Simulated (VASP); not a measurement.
# Interstitial N in a supercell of PtSe2 (Sudovikovite), part 3 of 5

How easily does interstitial N form in PtSe2 (Sudovikovite)? The host is relaxed first, then a supercell is run with and without the defect. The start is a cell from a database of measured crystal structures.

VASP 6.6.1, plane waves and PAW; the level of theory is named at each step.

So far. Step 2 (Relaxing the host crystal): An edge changed by 5 % against the database cell. In a metal the coarse mesh may share the blame. Step 3 (The supercell without the defect): The host is treated as a metal, as its relaxation found a gap under 0.3 eV or none, and only the neutral defect is run.

The database entry behind the starting cell has ideal inner coordinates that were not refined, so it need not match the best structure at ambient conditions.

### 4. Relaxing the atoms

This step: LDA; plane waves and PAW (N) (VASP 6.6.1).

System of this step: N2. The cell holds 2 atoms: 2 N. Its edges and angles: a = 11.000 Å, b = 11.500 Å, c = 14.000 Å, α = 90.0°, β = 90.0°, γ = 90.0°. Vacuum lies along a, b and c.

The reference for N is the N2 molecule, relaxed in a box at the cutoff of the large cell.

The input, INCAR:

```
SYSTEM = N
PREC = Normal
ENCUT = 400
EDIFF = 1E-05
NELM = 120
ISMEAR = 0
SIGMA = 0.01
LREAL = Auto
ALGO = Fast
GGA = CA
NBANDS = 11
LORBIT = 11
LWAVE = .FALSE.
LCHARG = .FALSE.
NCORE = 4
LASPH = .TRUE.
IBRION = 2
NSW = 20
ISIF = 2
EDIFFG = -0.03
POTIM = 0.4
MAXMIX = 40
ISYM = 0
```

The input, POSCAR:

```
N
1.0
   11.0000000000      0.0000000000      0.0000000000
    0.0000000000     11.5000000000      0.0000000000
    0.0000000000      0.0000000000     14.0000000000
N
2
Direct
    0.5000000000      0.5000000000      0.4607142900
    0.5000000000      0.5000000000      0.5392857100
```

The input, KPOINTS:

```
Automatic mesh
0
Gamma
1 1 1
0 0 0
```

Potentials, in the order of the species: N (LDA family, release 64).

Command:

```
$ mpirun -np 4 vasp_gam
```

The program printed:

```text
[banner, memory and clock lines left out]
running    4 mpi-ranks, on    1 nodes
 distrk:  each k-point on    4 cores,    1 groups
 distr:  one band on    4 cores,    1 groups

 POSCAR found type information on POSCAR N
 POSCAR found :  1 types and       2 ions
|                                                                             |
|               ----> ADVICE to this user running VASP <----                  |
|                                                                             |
|     You have a (more or less) 'small supercell' and for smaller cells       |
|     it is recommended to use the reciprocal-space projection scheme!        |
|     The real-space optimization is not efficient for small cells and it     |
|     is also less accurate ...                                               |
|     Therefore, set LREAL=.FALSE. in the INCAR file.                         |
|                                                                             |

 LDA part: xc-table for (Slater(with rela. corr.)+CA(PZ))
 , standard interpolation
 POSCAR, INCAR and KPOINTS ok, starting setup
 FFT: planning ... GRIDC
 FFT: planning ... GRID_SOFT
 FFT: planning ... GRID
 WAVECAR not read
 entering main loop
       N       E                     dE             d eps       ncg     rms          rms(c)
DAV:   1     0.100228453755E+03    0.10023E+03   -0.21352E+03    30   0.391E+02
DAV:   2     0.126235124054E+02   -0.87605E+02   -0.87367E+02    41   0.752E+01
DAV:   3    -0.163426870033E+02   -0.28966E+02   -0.28951E+02    28   0.773E+01
DAV:   4    -0.184626736736E+02   -0.21200E+01   -0.21199E+01    44   0.250E+01
DAV:   5    -0.184645052765E+02   -0.18316E-02   -0.18316E-02    25   0.685E-01    0.812E+00
RMM:   6    -0.176736535687E+02    0.79085E+00   -0.10107E+00    22   0.659E+00    0.457E+00
RMM:   7    -0.174943235156E+02    0.17933E+00   -0.11801E+00    22   0.686E+00    0.116E+00
RMM:   8    -0.174885734503E+02    0.57501E-02   -0.19732E-01    22   0.321E+00    0.402E-01
RMM:   9    -0.174834558004E+02    0.51176E-02   -0.20516E-02    22   0.105E+00    0.630E-02
RMM:  10    -0.174855920808E+02   -0.21363E-02   -0.74543E-03    22   0.562E-01    0.106E-01
RMM:  11    -0.174863650509E+02   -0.77297E-03   -0.12148E-03    22   0.259E-01    0.169E-02
RMM:  12    -0.174867177318E+02   -0.35268E-03   -0.16675E-04    22   0.900E-02    0.122E-02
RMM:  13    -0.174877517829E+02   -0.10341E-02   -0.23845E-04    22   0.795E-02    0.157E-02
RMM:  14    -0.174877874670E+02   -0.35684E-04   -0.78863E-05    21   0.385E-02    0.431E-03
RMM:  15    -0.174880860466E+02   -0.29858E-03   -0.31010E-05    21   0.327E-02    0.789E-03
RMM:  16    -0.174881637256E+02   -0.77679E-04   -0.12970E-05    18   0.188E-02    0.255E-03
RMM:  17    -0.174882114700E+02   -0.47744E-04   -0.93521E-06    17   0.185E-02    0.500E-03
RMM:  18    -0.174882168028E+02   -0.53328E-05   -0.14675E-06    17   0.850E-03
   1 F= -.17488217E+02 E0= -.17488217E+02  d E =-.174882E+02
 curvature:   0.00 expect dE= 0.000E+00 dE for cont linesearch  0.000E+00
 trial: gam= 0.00000 g(F)=  0.236E-01 g(S)=  0.000E+00 ort = 0.000E+00 (trialstep = 0.100E+01)
 search vector abs. value=  0.236E-01
 bond charge predicted
       N       E                     dE             d eps       ncg     rms          rms(c)
DAV:   1    -0.174009217266E+02    0.87290E-01   -0.50414E+00    22   0.184E+01    0.102E+00
RMM:   2    -0.173799409776E+02    0.20981E-01   -0.68341E-02    22   0.198E+00    0.461E-01
RMM:   3    -0.173773561719E+02    0.25848E-02   -0.14164E-02    22   0.941E-01    0.174E-01
RMM:   4    -0.173804367934E+02   -0.30806E-02   -0.11254E-03    22   0.238E-01    0.113E-01
RMM:   5    -0.173832483689E+02   -0.28116E-02   -0.84648E-04    22   0.169E-01    0.519E-02
RMM:   6    -0.173833473450E+02   -0.98976E-04   -0.53577E-04    22   0.131E-01    0.295E-02
RMM:   7    -0.173836221312E+02   -0.27479E-03   -0.19851E-04    23   0.760E-02    0.172E-02
RMM:   8    -0.173837847336E+02   -0.16260E-03   -0.16564E-05    19   0.264E-02    0.136E-02
RMM:   9    -0.173838178641E+02   -0.33130E-04   -0.71865E-06    17   0.167E-02    0.721E-03
RMM:  10    -0.173838446664E+02   -0.26802E-04   -0.14236E-05    17   0.236E-02    0.256E-03
RMM:  11    -0.173838545652E+02   -0.98988E-05   -0.12357E-06    17   0.681E-03
   2 F= -.17383855E+02 E0= -.17383855E+02  d E =0.104362E+00
 trial-energy change:    0.104362  1 .order    0.097596   -0.023621    0.218813
 step:   0.0845(harm=  0.0974)  dis= 0.00180  next Energy=   -17.489210 (dE=-0.994E-03)
 bond charge predicted
       N       E                     dE             d eps       ncg     rms          rms(c)
DAV:   1    -0.175024323655E+02   -0.11859E+00   -0.42117E+00    22   0.168E+01    0.966E-01
RMM:   2    -0.174891479127E+02    0.13284E-01   -0.46350E-02    22   0.173E+00    0.218E-01
RMM:   3    -0.174890295785E+02    0.11833E-03   -0.93274E-03    22   0.720E-01    0.721E-02
RMM:   4    -0.174891684256E+02   -0.13885E-03   -0.26856E-03    22   0.337E-01    0.285E-02
RMM:   5    -0.174892171488E+02   -0.48723E-04   -0.40554E-04    22   0.134E-01    0.257E-02
RMM:   6    -0.174892229436E+02   -0.57948E-05   -0.87178E-05    22   0.493E-02
   3 F= -.17489223E+02 E0= -.17489223E+02  d E =-.100614E-02
 curvature:  -0.05 expect dE=-0.402E-10 dE for cont linesearch -0.397E-10
 trial: gam= 0.00000 g(F)=  0.825E-09 g(S)=  0.000E+00 ort =-0.439E-05 (trialstep = 0.817E+00)
 search vector abs. value=  0.925E-09
 reached required accuracy - stopping structural energy minimisation
```

Wall time 5.2 s (4 MPI ranks of Intel Xeon 6975P-C (Granite Rapids), shared host); peak memory 0.7 GiB.

Parts of OUTCAR (step 4):

```text
 Found      1 irreducible k-points:

   k-points           NKPTS =      1   k-points in BZ     NKDIM =      1   number of bands    NBANDS=     11

   dimension x,y,z NGX =    54 NGY =   56 NGZ =   70
   dimension x,y,z NGXF=   108 NGYF=  112 NGZF=  140

   ENCUT  =  400.0 eV  29.40 Ry    5.42 a.u.  17.94 18.75 22.83*2*pi/ulx,y,z

   NELECT =      10.0000    total number of electrons

 E-fermi : -10.2310

 k-point     1 :       0.0000    0.0000    0.0000
  band No.  band energies     occupation
      1     -28.2931      2.00000
      2     -13.3575      2.00000
      3     -11.8003      2.00000
      4     -11.7992      2.00000
      5     -10.2834      2.00000
      6      -2.2006      0.00000
      7      -2.1995      0.00000
      8      -0.1367      0.00000
      9       0.6216      0.00000
     10       0.6365      0.00000
    ...

  Total       -0.9462862     -0.9126152     -0.9813120      0.0000451      0.0000211     -0.0000228
  in kB       -0.8560804     -0.8256191     -0.8877673      0.0000408      0.0000191     -0.0000207
  external PRESSURE =      -0.8564889 kB  Pullay stress =       0.0000000 kB

  energy-cutoff  :      400.00
  volume of cell :     1771.00
      direct lattice vectors                 reciprocal lattice vectors
    11.000000000  0.000000000  0.000000000     0.090909091  0.000000000  0.000000000
     0.000000000 11.500000000  0.000000000     0.000000000  0.086956522  0.000000000
     0.000000000  0.000000000 14.000000000     0.000000000  0.000000000  0.071428571

 POSITION                                       TOTAL-FORCE (eV/Angst)
 -----------------------------------------------------------------------------------
      5.50000      5.75000      6.44820        -0.000009      0.000008      0.000103
      5.50000      5.75000      7.55180         0.000009     -0.000008     -0.000103
 -----------------------------------------------------------------------------------
    total drift:                                0.000026     -0.000004      0.000003

  FREE ENERGIE OF THE ION-ELECTRON SYSTEM (eV)
  ---------------------------------------------------
  free  energy   TOTEN  =       -17.4892229436 eV

  energy  without entropy=      -17.4892229436  energy(sigma->0) =      -17.48922294

 total charge
# of ion       s       p       d       tot
------------------------------------------
    1        1.377   2.467   0.000   3.844
    2        1.377   2.467   0.000   3.844
--------------------------------------------------
tot          2.754   4.934   0.000   7.688

[... 1 part as in an earlier step ...]

[... 3 further parts left out ...]
```

CONTCAR:

```
N
   1.00000000000000
    11.0000000000000000    0.0000000000000000    0.0000000000000000
     0.0000000000000000   11.5000000000000000    0.0000000000000000
     0.0000000000000000    0.0000000000000000   14.0000000000000000
  N
     2
Direct
     0.5000000079627038    0.4999999942144446    0.4605854578161220
     0.4999999920372961    0.5000000057855554    0.5394145421838780
```

Step by step:

| step | energy less that of the first step (eV) | largest force (eV/Å) |
| --- | --- | --- |
| 1 | 0.0000 | 0.5532 |
| 2 | 0.1044 | 5.1245 |
| 3 | -0.0010 | 0.0001 |

This step gave:

- electronic cycles: 35
- electrons: 10
- free energy (TOTEN): -17.49 eV
- gap between the highest filled and lowest empty level: 8.083 eV

The run ended after 3 ionic steps, 0.001 eV below its first step, once the forces on the free atoms met EDIFFG = -0.03.

Energy at zero smearing: -17.48922 eV.

### 5. Reference Pt

This step: LDA; plane waves and PAW (Pt) (VASP 6.6.1).

System of this step: Pt. Symmetry: Fm-3m, No. 225, cubic system. The conventional cell has a = 3.920 Å, b = 3.920 Å, c = 3.920 Å, α = 90.00°, β = 90.00°, γ = 90.00°. Nearest to Pt lie 12 Pt at 2.77 Å.

Pt is not exchanged here; its energy serves the host's formation enthalpy.

The input, INCAR:

```
SYSTEM = Pt
PREC = Normal
ENCUT = 400
EDIFF = 1E-05
NELM = 120
ISMEAR = 1
SIGMA = 0.1
LREAL = Auto
ALGO = Fast
GGA = CA
NBANDS = 11
LASPH = .TRUE.
LORBIT = 11
LWAVE = .FALSE.
LCHARG = .FALSE.
KPAR = 4
IBRION = 2
NSW = 25
ISIF = 3
EDIFFG = -0.02
POTIM = 0.4
```

The input, POSCAR:

```
Pt
1.0
    0.0000000000      1.9600000000      1.9600000000
    1.9600000000      0.0000000000      1.9600000000
    1.9600000000      1.9600000000      0.0000000000
Pt
1
Direct
    0.0000000000      0.0000000000      0.0000000000
```

The input, KPOINTS:

```
Automatic mesh
0
Gamma
12 12 12
0 0 0
```

Potentials, in the order of the species: Pt (LDA family, release 64).

Command:

```
$ mpirun -np 4 vasp_std
```

The program printed:

```text
[banner, memory and clock lines left out]
running    4 mpi-ranks, on    1 nodes
 distrk:  each k-point on    1 cores,    4 groups
 distr:  one band on    1 cores,    1 groups

 POSCAR found type information on POSCAR Pt
 POSCAR found :  1 types and       1 ions
 [... a notice as in an earlier step ...]

 LDA part: xc-table for (Slater(with rela. corr.)+CA(PZ))
 , standard interpolation
 POSCAR, INCAR and KPOINTS ok, starting setup
 FFT: planning ... GRIDC
 FFT: planning ... GRID_SOFT
 FFT: planning ... GRID
 WAVECAR not read
 entering main loop
       N       E                     dE             d eps       ncg     rms          rms(c)
DAV:   1     0.289378160053E+02    0.28938E+02   -0.45077E+03  1704   0.663E+02
DAV:   2    -0.746648245973E+01   -0.36404E+02   -0.34944E+02  1833   0.152E+02
DAV:   3    -0.793566006192E+01   -0.46918E+00   -0.46566E+00  1839   0.159E+01
DAV:   4    -0.793753376847E+01   -0.18737E-02   -0.18736E-02  1833   0.122E+00
DAV:   5    -0.793754814722E+01   -0.14379E-04   -0.14378E-04  1851   0.980E-02    0.133E+01
RMM:   6    -0.754904260059E+01    0.38851E+00   -0.38867E-01  1584   0.521E+00    0.684E+00
RMM:   7    -0.750826476437E+01    0.40778E-01   -0.67364E-02  1584   0.231E+00    0.260E+00
RMM:   8    -0.750441881372E+01    0.38460E-02   -0.12266E-02  1584   0.964E-01    0.754E-01
RMM:   9    -0.750365561588E+01    0.76320E-03   -0.16747E-03  1584   0.342E-01    0.484E-02
RMM:  10    -0.750367507117E+01   -0.19455E-04   -0.17887E-04  1560   0.983E-02    0.561E-02
RMM:  11    -0.750367678177E+01   -0.17106E-05   -0.16172E-05  1234   0.279E-02
   1 F= -.75036768E+01 E0= -.75029599E+01  d E =-.750368E+01
 curvature:   0.00 expect dE= 0.000E+00 dE for cont linesearch  0.000E+00
 trial: gam= 0.00000 g(F)=  0.334E-63 g(S)=  0.287E-01 ort = 0.000E+00 (trialstep = 0.100E+01)
 search vector abs. value=  0.287E-01
 bond charge predicted
       N       E                     dE             d eps       ncg     rms          rms(c)
DAV:   1    -0.776818562286E+01   -0.26451E+00   -0.59436E+00  1629   0.229E+01    0.442E+00
RMM:   2    -0.750058215049E+01    0.26760E+00   -0.26896E-01  1584   0.435E+00    0.137E+00
RMM:   3    -0.748127059287E+01    0.19312E-01   -0.36417E-02  1584   0.167E+00    0.622E-01
RMM:   4    -0.748220663125E+01   -0.93604E-03   -0.38770E-03  1584   0.546E-01    0.921E-02
RMM:   5    -0.748229243218E+01   -0.85801E-04   -0.53311E-04  1582   0.178E-01    0.402E-02
RMM:   6    -0.748229923819E+01   -0.68060E-05   -0.60686E-05  1463   0.618E-02
   2 F= -.74822992E+01 E0= -.74814597E+01  d E =0.213775E-01
 trial-energy change:    0.021378  1 .order    0.022420   -0.028714    0.073555
 step:   0.2935(harm=  0.2808)  dis= 0.00000  next Energy=    -7.507916 (dE=-0.424E-02)
 bond charge predicted
       N       E                     dE             d eps       ncg     rms          rms(c)
DAV:   1    -0.764689304807E+01   -0.16460E+00   -0.29246E+00  1629   0.161E+01    0.259E+00
RMM:   2    -0.751449747812E+01    0.13240E+00   -0.14601E-01  1584   0.318E+00    0.125E+00
RMM:   3    -0.750726197326E+01    0.72355E-02   -0.13960E-02  1584   0.105E+00    0.657E-01
RMM:   4    -0.750755149835E+01   -0.28953E-03   -0.13621E-03  1584   0.323E-01    0.919E-02
RMM:   5    -0.750760913411E+01   -0.57636E-04   -0.20850E-04  1556   0.101E-01    0.230E-02
RMM:   6    -0.750761017535E+01   -0.10412E-05   -0.12764E-05  1244   0.281E-02
   3 F= -.75076102E+01 E0= -.75068665E+01  d E =-.393339E-02
 curvature:  -0.14 expect dE=-0.672E-07 dE for cont linesearch -0.672E-07
 trial: gam= 0.00000 g(F)=  0.755E-63 g(S)=  0.479E-06 ort =-0.117E-03 (trialstep = 0.859E+00)
 search vector abs. value=  0.479E-06
 reached required accuracy - stopping structural energy minimisation
```

It took 2.8 s on 4 MPI ranks; peak memory 0.42 GiB; 9 s of CPU time.

From OUTCAR (step 5):

```text
   k-points           NKPTS =     72   k-points in BZ     NKDIM =     72   number of bands    NBANDS=     11

   ENCUT  =  400.0 eV  29.40 Ry    5.42 a.u.   4.52  4.52  4.52*2*pi/ulx,y,z

   NELECT =      10.0000    total number of electrons

 E-fermi :  11.5290

 k-point     1 :       0.0000    0.0000    0.0000
  band No.  band energies     occupation
    ...
      2       7.5777      2.00000
      3       7.5777      2.00000
      4       7.5777      2.00000
      5       9.8390      2.00000
      6       9.8390      2.00000
      7      26.0674      0.00000
      8      31.0937      0.00000
      9      31.0937      0.00000
     10      31.0937      0.00000
     11      36.6105      0.00000

  Total        0.0020335      0.0020335      0.0020335      0.0000000      0.0000000      0.0000000
  in kB        0.2200511      0.2200511      0.2200511      0.0000000      0.0000000      0.0000000
  external PRESSURE =       0.2200511 kB  Pullay stress =       0.0000000 kB

 POSITION                                       TOTAL-FORCE (eV/Angst)
 -----------------------------------------------------------------------------------
      0.00000      0.00000      0.00000         0.000000      0.000000     -0.000000
 -----------------------------------------------------------------------------------
    total drift:                               -0.000000     -0.000000     -0.000000

  FREE ENERGIE OF THE ION-ELECTRON SYSTEM (eV)
  ---------------------------------------------------
  free  energy   TOTEN  =        -7.5076101753 eV

  energy  without entropy=       -7.5053791543  energy(sigma->0) =       -7.50686650

[... 1 part as in an earlier step ...]

[... 15 further parts left out ...]
```

CONTCAR:

```
Pt
   1.00000000000000
    -0.0000000000000000    1.9489452254743473    1.9489452254743473
     1.9489452254743473    0.0000000000000000    1.9489452254743473
     1.9489452254743473    1.9489452254743473   -0.0000000000000000
  Pt
     1
Direct
     0.0000000000000000    0.0000000000000000    0.0000000000000000
```

The run keeps the 48 symmetry operations of its start, so it cannot find a distortion of lower symmetry.

The steps of the relaxation:

| step | energy less that of the first step (eV) | largest force (eV/Å) | pressure (GPa) | volume (Å³) |
| --- | --- | --- | --- | --- |
| 1 | 0.0000 | 0.0000 | -5.30 | 15.06 |
| 2 | 0.0214 | 0.0000 | 14.39 | 14.21 |
| 3 | -0.0039 | 0.0000 | 0.02 | 14.81 |

| conventional cell, symmetrised | before | after | change |
| --- | --- | --- | --- |
| a (Å) | 3.920 | 3.898 | -0.6 % |
| b (Å) | 3.920 | 3.898 | -0.6 % |
| c (Å) | 3.920 | 3.898 | -0.6 % |
| volume (Å³/atom) | 15.06 | 14.81 | -1.7 % |

The relaxed structure:

```
Pt
1.0
     0.00000    1.94895    1.94895
     1.94895    0.00000    1.94895
     1.94895    1.94895    0.00000
Pt
1
Direct
  0.00000 0.00000 0.00000
```

Numbers from this step:

| Property | Result |
| --- | --- |
| electronic cycles | 23 |
| free energy (TOTEN) | -7.508 eV |
| energy at zero smearing | -7.507 eV |
| Fermi energy | 11.53 eV |

The run ended after 3 ionic steps, 0.004 eV below its first step, once forces and stress met EDIFFG = -0.02.

Energy at zero smearing: -7.50687 eV.

(Part 3 of 5 ends here.)

[Lines on the potential files, build, host, timing and source positions are cut from VASP's logs without a mark.]

[Logs are printed without paths, hosts, clocks, repeated set-up lines and the standing remarks that a program may print on its own settings, such as how far it seeks lower states.]

[Hosts, paths, dates, database ids (printed as entryN), source tags and the programs' standing remarks are cut or masked in the printed files.]

[In band tables of VASP the shares of atoms and orbitals are scaled to a sum of 1 inside the atoms' spheres.]

[Runs that stopped without an error message from VASP are left out.]
